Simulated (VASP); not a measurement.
# YZr (P-6m2) in VASP: single point with r2SCAN

Aim: the single point of YZr with r2SCAN.

Program: VASP 6.6.1. These are calculated values, not measurements. Logs are shortened: lines on timing, memory, paths and dates and some standing lists are left out, and cuts for length are marked.

**1. The cell of the first run**

It takes space group P-6m2 (No. 187, hexagonal). Conventional cell: a = 3.424 Å, b = 3.424 Å, c = 5.403 Å, α = 90.00°, β = 90.00°, γ = 120.00°. Within 4.4 Å of Y (site symmetry -6m2) lie 6 Zr at 3.35 Å and 6 Y at 3.42 Å. Within 4.4 Å of Zr (site symmetry -6m2) lie 6 Y at 3.35 Å and 6 Zr at 3.42 Å.

**2. Single point, r2SCAN**

POSCAR reads:

```
YZr
1.0
    3.4235830000      0.0000000000      0.0000000000
   -1.7117920000      2.9649100000      0.0000000000
    0.0000000000      0.0000000000      5.4025870000
Y Zr
1 1
Direct
    0.6666666667      0.3333333333      0.5000000000
    0.3333333333      0.6666666667      0.0000000000
```

INCAR.step1 reads:

```
ALGO = Normal ; EDIFF = 1E-5
ENCUT = 550 ; GGA = PE
GGA_COMPAT = F ; ISMEAR = 0
LASPH = T ; LCHARG = F
LREAL = F ; LWAVE = T
NBANDS = 18 ; NELM = 120
PREC = Accurate ; SIGMA = 0.05
```

INCAR.step2 reads:

```
ALGO = Normal ; EDIFF = 1E-6
ENCUT = 550 ; GGA_COMPAT = F
ISIF = 2 ; ISMEAR = 0
ISTART = 1 ; LASPH = T
LCHARG = F ; LMIXTAU = T
LREAL = F ; LWAVE = F
METAGGA = R2SCAN ; NBANDS = 18
NELM = 120 ; PREC = Accurate
SIGMA = 0.05
```

KPOINTS reads:

```
k-points
0
Gamma
  8 8 4
```

Potentials or basis: VASP PAW PBE potentials, release 64 (Y_sv, Zr_sv).

On the command line:

```console
cat potpaw_PBE.64/Y_sv/POTCAR potpaw_PBE.64/Zr_sv/POTCAR > POTCAR
cp INCAR.step1 INCAR
mpirun -np 1 vasp_std > vasp.out
cp INCAR.step2 INCAR
mpirun -np 1 vasp_std > vasp.out
```

OUTCAR:

```text
EDIFF = 1E-6
   ENCUT = 550
   ISIF = 2
   ISMEAR = 0
   ISTART = 1
   LASPH = T
   LREAL = F
   METAGGA = R2SCAN
   NELM = 120
   PREC = Accurate

 ion  position               nearest neighbor table
   1  0.667  0.333  0.500-   2 3.35   2 3.35   2 3.35   2 3.35   2 3.35   2 3.35
   2  0.333  0.667  0.000-   1 3.35   1 3.35   1 3.35   1 3.35   1 3.35   1 3.35

  LATTYP: Found a hexagonal cell.
 ALAT       =     3.4235830000
 C/A-ratio  =     1.5780505394

  Lattice vectors:

 A1 = (   3.4235830000,   0.0000000000,   0.0000000000)
 A2 = (  -1.7117920000,   2.9649100000,   0.0000000000)
 A3 = (   0.0000000000,   0.0000000000,   5.4025870000)

Analysis of symmetry for initial positions (statically):
=====================================================================
 Subroutine PRICEL returns:
 Original cell was already a primitive cell.

 Routine SETGRP: Setting up the symmetry group for a
 hexagonal supercell.

 Subroutine GETGRP returns: Found 12 space group operations
 (whereof 12 operations were pure point group operations)
 out of a pool of 24 trial point group operations.

The static configuration has the point symmetry D_3h.

Analysis of symmetry for dynamics (positions and initial velocities):
=====================================================================
 Subroutine PRICEL returns:
 Original cell was already a primitive cell.

 Routine SETGRP: Setting up the symmetry group for a
 hexagonal supercell.

 Subroutine GETGRP returns: Found 12 space group operations
 (whereof 12 operations were pure point group operations)
 out of a pool of 24 trial point group operations.

The dynamic configuration has the point symmetry D_3h.

 Subroutine INISYM returns: Found 12 space group operations
 (whereof 12 operations are pure point group operations),
 and found     1 'primitive' translations

----------------------------------------------------------------------------------------

                                     Primitive cell

  volume of cell :      54.8396

  direct lattice vectors                    reciprocal lattice vectors
     3.423583000  0.000000000  0.000000000     0.292091648  0.168639232  0.000000000
    -1.711792000  2.964910000  0.000000000     0.000000000  0.337278366  0.000000000
     0.000000000  0.000000000  5.402587000     0.000000000  0.000000000  0.185096510

  length of vectors
     3.423583000  3.423583380  5.402587000     0.337278403  0.337278366  0.185096510

  position of ions in fractional coordinates (direct lattice)
     0.666666667  0.333333333  0.500000000
     0.333333333  0.666666667  0.000000000

  ion indices of the primitive-cell ions
   primitive index   ion index
                 1           1
                 2           2

----------------------------------------------------------------------------------------

 KPOINTS: k-points

Automatic generation of k-mesh.
 Grid dimensions read from file:
 generate k-points for:    8    8    4

 Generating k-lattice:

  Cartesian coordinates                     Fractional coordinates (reciprocal lattice)
     0.036511456  0.021079904  0.000000000     0.125000000  0.000000000  0.000000000
     0.000000000  0.042159796  0.000000000     0.000000000  0.125000000  0.000000000
     0.000000000  0.000000000  0.046274128     0.000000000  0.000000000  0.250000000

  Length of vectors
     0.042159800  0.042159796  0.046274128

  Shift w.r.t. Gamma in fractional coordinates (k-lattice)
     0.000000000  0.000000000  0.000000000

 Subroutine IBZKPT returns following result:
 ===========================================

 Found     30 irreducible k-points:

 Following reciprocal coordinates:
            Coordinates               Weight
  0.000000  0.000000  0.000000      1.000000
  0.125000  0.000000  0.000000      6.000000
  0.250000  0.000000  0.000000      6.000000
  0.375000  0.000000  0.000000      6.000000
  0.500000  0.000000  0.000000      3.000000
  0.125000  0.125000  0.000000      6.000000
[... 16 lines left out ...]
  0.250000  0.000000  0.500000      6.000000
  0.375000  0.000000  0.500000      6.000000
 [... further k-points ...]
   k-points           NKPTS =     30   k-points in BZ     NKDIM =     30   number of bands    NBANDS=     18
   number of dos      NEDOS =    301   number of ions     NIONS =      2
   total plane-waves  NPLWV =  32928
   dimension x,y,z NGX =    28 NGY =   28 NGZ =   42
   dimension x,y,z NGXF=    56 NGYF=   56 NGZF=   84
   ions per type =               1   1
   NGX,Y,Z   is equivalent  to a cutoff of  13.60, 13.60, 12.92 a.u.
   NGXF,Y,Z  is equivalent  to a cutoff of  27.19, 27.19, 25.85 a.u.
 SYSTEM =  unknown system
   PREC   = accura    normal or accurate (medium, high low for compatibility)
   ISTART =      1    job   : 0-new  1-cont  2-samecut
   ICHARG =      0    charge: 1-file 2-atom 10-const
   ISPIN  =      1    spin polarized calculation?
   LNONCOLLINEAR =      F non collinear calculations
   LSORBIT =      F    spin-orbit coupling
   LASPH  =      T    aspherical Exc in radial PAW
   ENCUT  =  550.0 eV  40.42 Ry    6.36 a.u.   6.55  6.55 10.33*2*pi/ulx,y,z
   NELM   =    120;   NELMIN=  2; NELMDL=  0     # of ELM steps
   EDIFF  = 0.1E-05   stopping-criterion for ELM
   LREAL  =      F    real-space projection
   EDIFFG = 0.1E-04   stopping-criterion for IOM
   NSW    =      0    number of steps for IOM
   IBRION =     -1    ionic relax: 0-MD 1-quasi-New 2-CG
   NFREE  =      0    steps in history (QN), initial steepest desc. (CG)
   ISIF   =      2    stress and relaxation
   ISYM   =      2    0-nonsym 1-usesym 2-fastsym
   POTIM  = 0.5000    time-step for ionic-motion
   TEBEG  =    0.0;   TEEND  =   0.0 temperature during run
   PSTRESS=    0.0 pullay stress
   NELECT =      23.0000    total number of electrons
   NUPDOWN=      -1.0000    fix difference up-down
   EMIN   =  10.00;   EMAX   =-10.00  energy-range for DOS
   EFERMI =   0.00;   METHOD = LEGACY
   ISMEAR =     0;   SIGMA  =   0.05  broadening in eV -4-tet -1-fermi 0-gaus
   EFERMI_NEDOS =   21; number of points for ismear=-14 and -15
   IALGO  =     38    algorithm
   IMIX   =      4    mixing-type and parameters
     AMIX     =   0.40;   BMIX     =  1.00
     AMIX_MAG =   1.60;   BMIX_MAG =  1.00
  volume/ion in A,a.u.               =      27.42       185.04
  Fermi-wavevector in a.u.,A,eV,Ry     =   1.225423  2.315714 20.431349  1.501662
  Thomas-Fermi vector in A             =   2.360462
   LORBIT       =      0    0 simple, 1 ext, 2 COOP (PROOUT), +10 PAW based schemes
   METAGGA = R2SCAN    functional components
   LHFCALC =     F    Hartree Fock is set to
   AEXX    =    0.0000 exact exchange contribution
   IVDW    =     0    specifies the selected vdW correction
   LEPSILON=     F    determine dielectric tensor
   LRPA    =     F    only Hartree local field effects (RPA)
 non-spin polarized calculation
 Gauss-broadening in eV      SIGMA  =   0.05
  energy-cutoff  :      550.00
  volume of cell :       54.84
 maximum number of plane-waves:      1640
 NGX is ok and might be reduce to    28
   NGX = 13   NGY = 13   NGZ = 21

 number of electron      22.9999999 magnetization

 Free energy of the ion-electron system (eV)
  ---------------------------------------------------
  ext. energy  EPLUGINS =         0.00000000
  ---------------------------------------------------
  free energy    TOTEN  =       -42.77477581 eV

  energy without entropy =      -42.77196118  energy(sigma->0) =      -42.77336849

 E-fermi :   5.5699     XC(G=0): -10.9981

 val. band max:        5.5687593014   @ k =   0.2500   0.0000   0.0000
 cond. band min:       5.6021581809   @ k =   0.1250   0.0000   0.5000
 fundamental gap:      0.0333988795
 Fermi energy:         5.5699204750

 k-point     1 :       0.0000    0.0000    0.0000
  band No.  band energies     occupation
      1     -45.0400      2.00000
      2     -38.1729      2.00000
      3     -22.4539      2.00000
      4     -22.1082      2.00000
      5     -22.1082      2.00000
      6     -17.5160      2.00000
[... 10 lines left out ...]
     17       8.2182      0.00000
     18       8.2182      0.00000

 k-point     2 :       0.1250    0.0000    0.0000
  band No.  band energies     occupation
      1     -45.0335      2.00000
      2     -38.1609      2.00000
      3     -22.4418      2.00000
      4     -22.1696      2.00000
      5     -22.1226      2.00000
      6     -17.5055      2.00000
[... 10 lines left out ...]
     17       8.1191      0.00000
     18       8.5890      0.00000

 k-point     3 :       0.2500    0.0000    0.0000
  band No.  band energies     occupation
      1     -45.0179      2.00000
      2     -38.1317      2.00000
      3     -22.4124      2.00000
      4     -22.3155      2.00000
      5     -22.1571      2.00000
      6     -17.5713      2.00000
[... 10 lines left out ...]
     17       8.8391      0.00000
     18       9.6395      0.00000

 k-point     4 :       0.3750    0.0000    0.0000
  band No.  band energies     occupation
      1     -45.0023      2.00000
      2     -38.1022      2.00000
      3     -22.4582      2.00000
      4     -22.3828      2.00000
      5     -22.1914      2.00000
      6     -17.8131      2.00000
[... 375 lines left out ...]
      4     -22.1706      2.00000
      5     -22.1220      2.00000
      6     -17.5511      2.00000
[... 10 lines left out ...]
     17       9.7823      0.00000
     18       9.8213      0.00000

 k-point    23 :       0.2500    0.0000    0.5000
  band No.  band energies     occupation
      1     -45.0178      2.00000
      2     -38.1323      2.00000
      3     -22.4025      2.00000
      4     -22.3195      2.00000
      5     -22.1563      2.00000
      6     -17.5624      2.00000
[... 10 lines left out ...]
     17      10.2569      0.00000
     18      10.3204      0.00000

 k-point    24 :       0.3750    0.0000    0.5000
  band No.  band energies     occupation
      1     -45.0022      2.00000
      2     -38.1024      2.00000
      3     -22.4645      2.00000
      4     -22.3846      2.00000
      5     -22.1903      2.00000
      6     -17.7982      2.00000
[... 10 lines left out ...]
     17      10.1674      0.00000
     18      10.6110      0.00000

 [... further k-points ...]

------------------------ aborting loop because EDIFF is reached ----------------------------------------

  FORCE on cell =-STRESS in cart. coord.  units (eV):
  Direction    XX          YY          ZZ          XY          YZ          ZX
  --------------------------------------------------------------------------------------
  -------------------------------------------------------------------------------------
  Total        0.2129187      0.2129187     -0.0227471     -0.0000000      0.0000000      0.0000000
  in kB        6.2205715      6.2205721     -0.6645733     -0.0000010      0.0000000      0.0000000
  external PRESSURE =       3.9255234 kB  Pullay stress =       0.0000000 kB

 VOLUME and BASIS-vectors are now :
 -----------------------------------------------------------------------------
  energy-cutoff  :      550.00
  volume of cell :       54.84
      direct lattice vectors                 reciprocal lattice vectors
     3.423583000  0.000000000  0.000000000     0.292091648  0.168639232  0.000000000
    -1.711792000  2.964910000  0.000000000     0.000000000  0.337278366  0.000000000
     0.000000000  0.000000000  5.402587000     0.000000000  0.000000000  0.185096510

 POSITION                                       TOTAL-FORCE (eV/Angst)
 -----------------------------------------------------------------------------------
      1.71179      0.98830      2.70129        -0.000000      0.000000      0.000000
     -0.00000      1.97661      0.00000         0.000000     -0.000000      0.000000
 -----------------------------------------------------------------------------------
    total drift:                               -0.000000     -0.000000     -0.000000

  FREE ENERGIE OF THE ION-ELECTRON SYSTEM (eV)
  ---------------------------------------------------
  free  energy   TOTEN  =       -42.7747758097 eV

  energy  without entropy=      -42.7719611794  energy(sigma->0) =      -42.77336849
```

Run time: 1.7 min. Hardware: 1 thread of Intel Xeon 8481C, shared host; peak memory 0.22 GiB.

Results:

| Quantity | Value |
| --- | --- |
| Free energy | -42.7748 eV |
| Pressure | 0.4 GPa |
| Band gap on the k mesh | zero (an odd number of electrons rules out a gap without spin polarisation) |

Caveat: the PAW data sets were made with another functional, which shifts forces and pressure a little.

The gap in the log of VASP goes by the Fermi energy; the results here count the filled bands.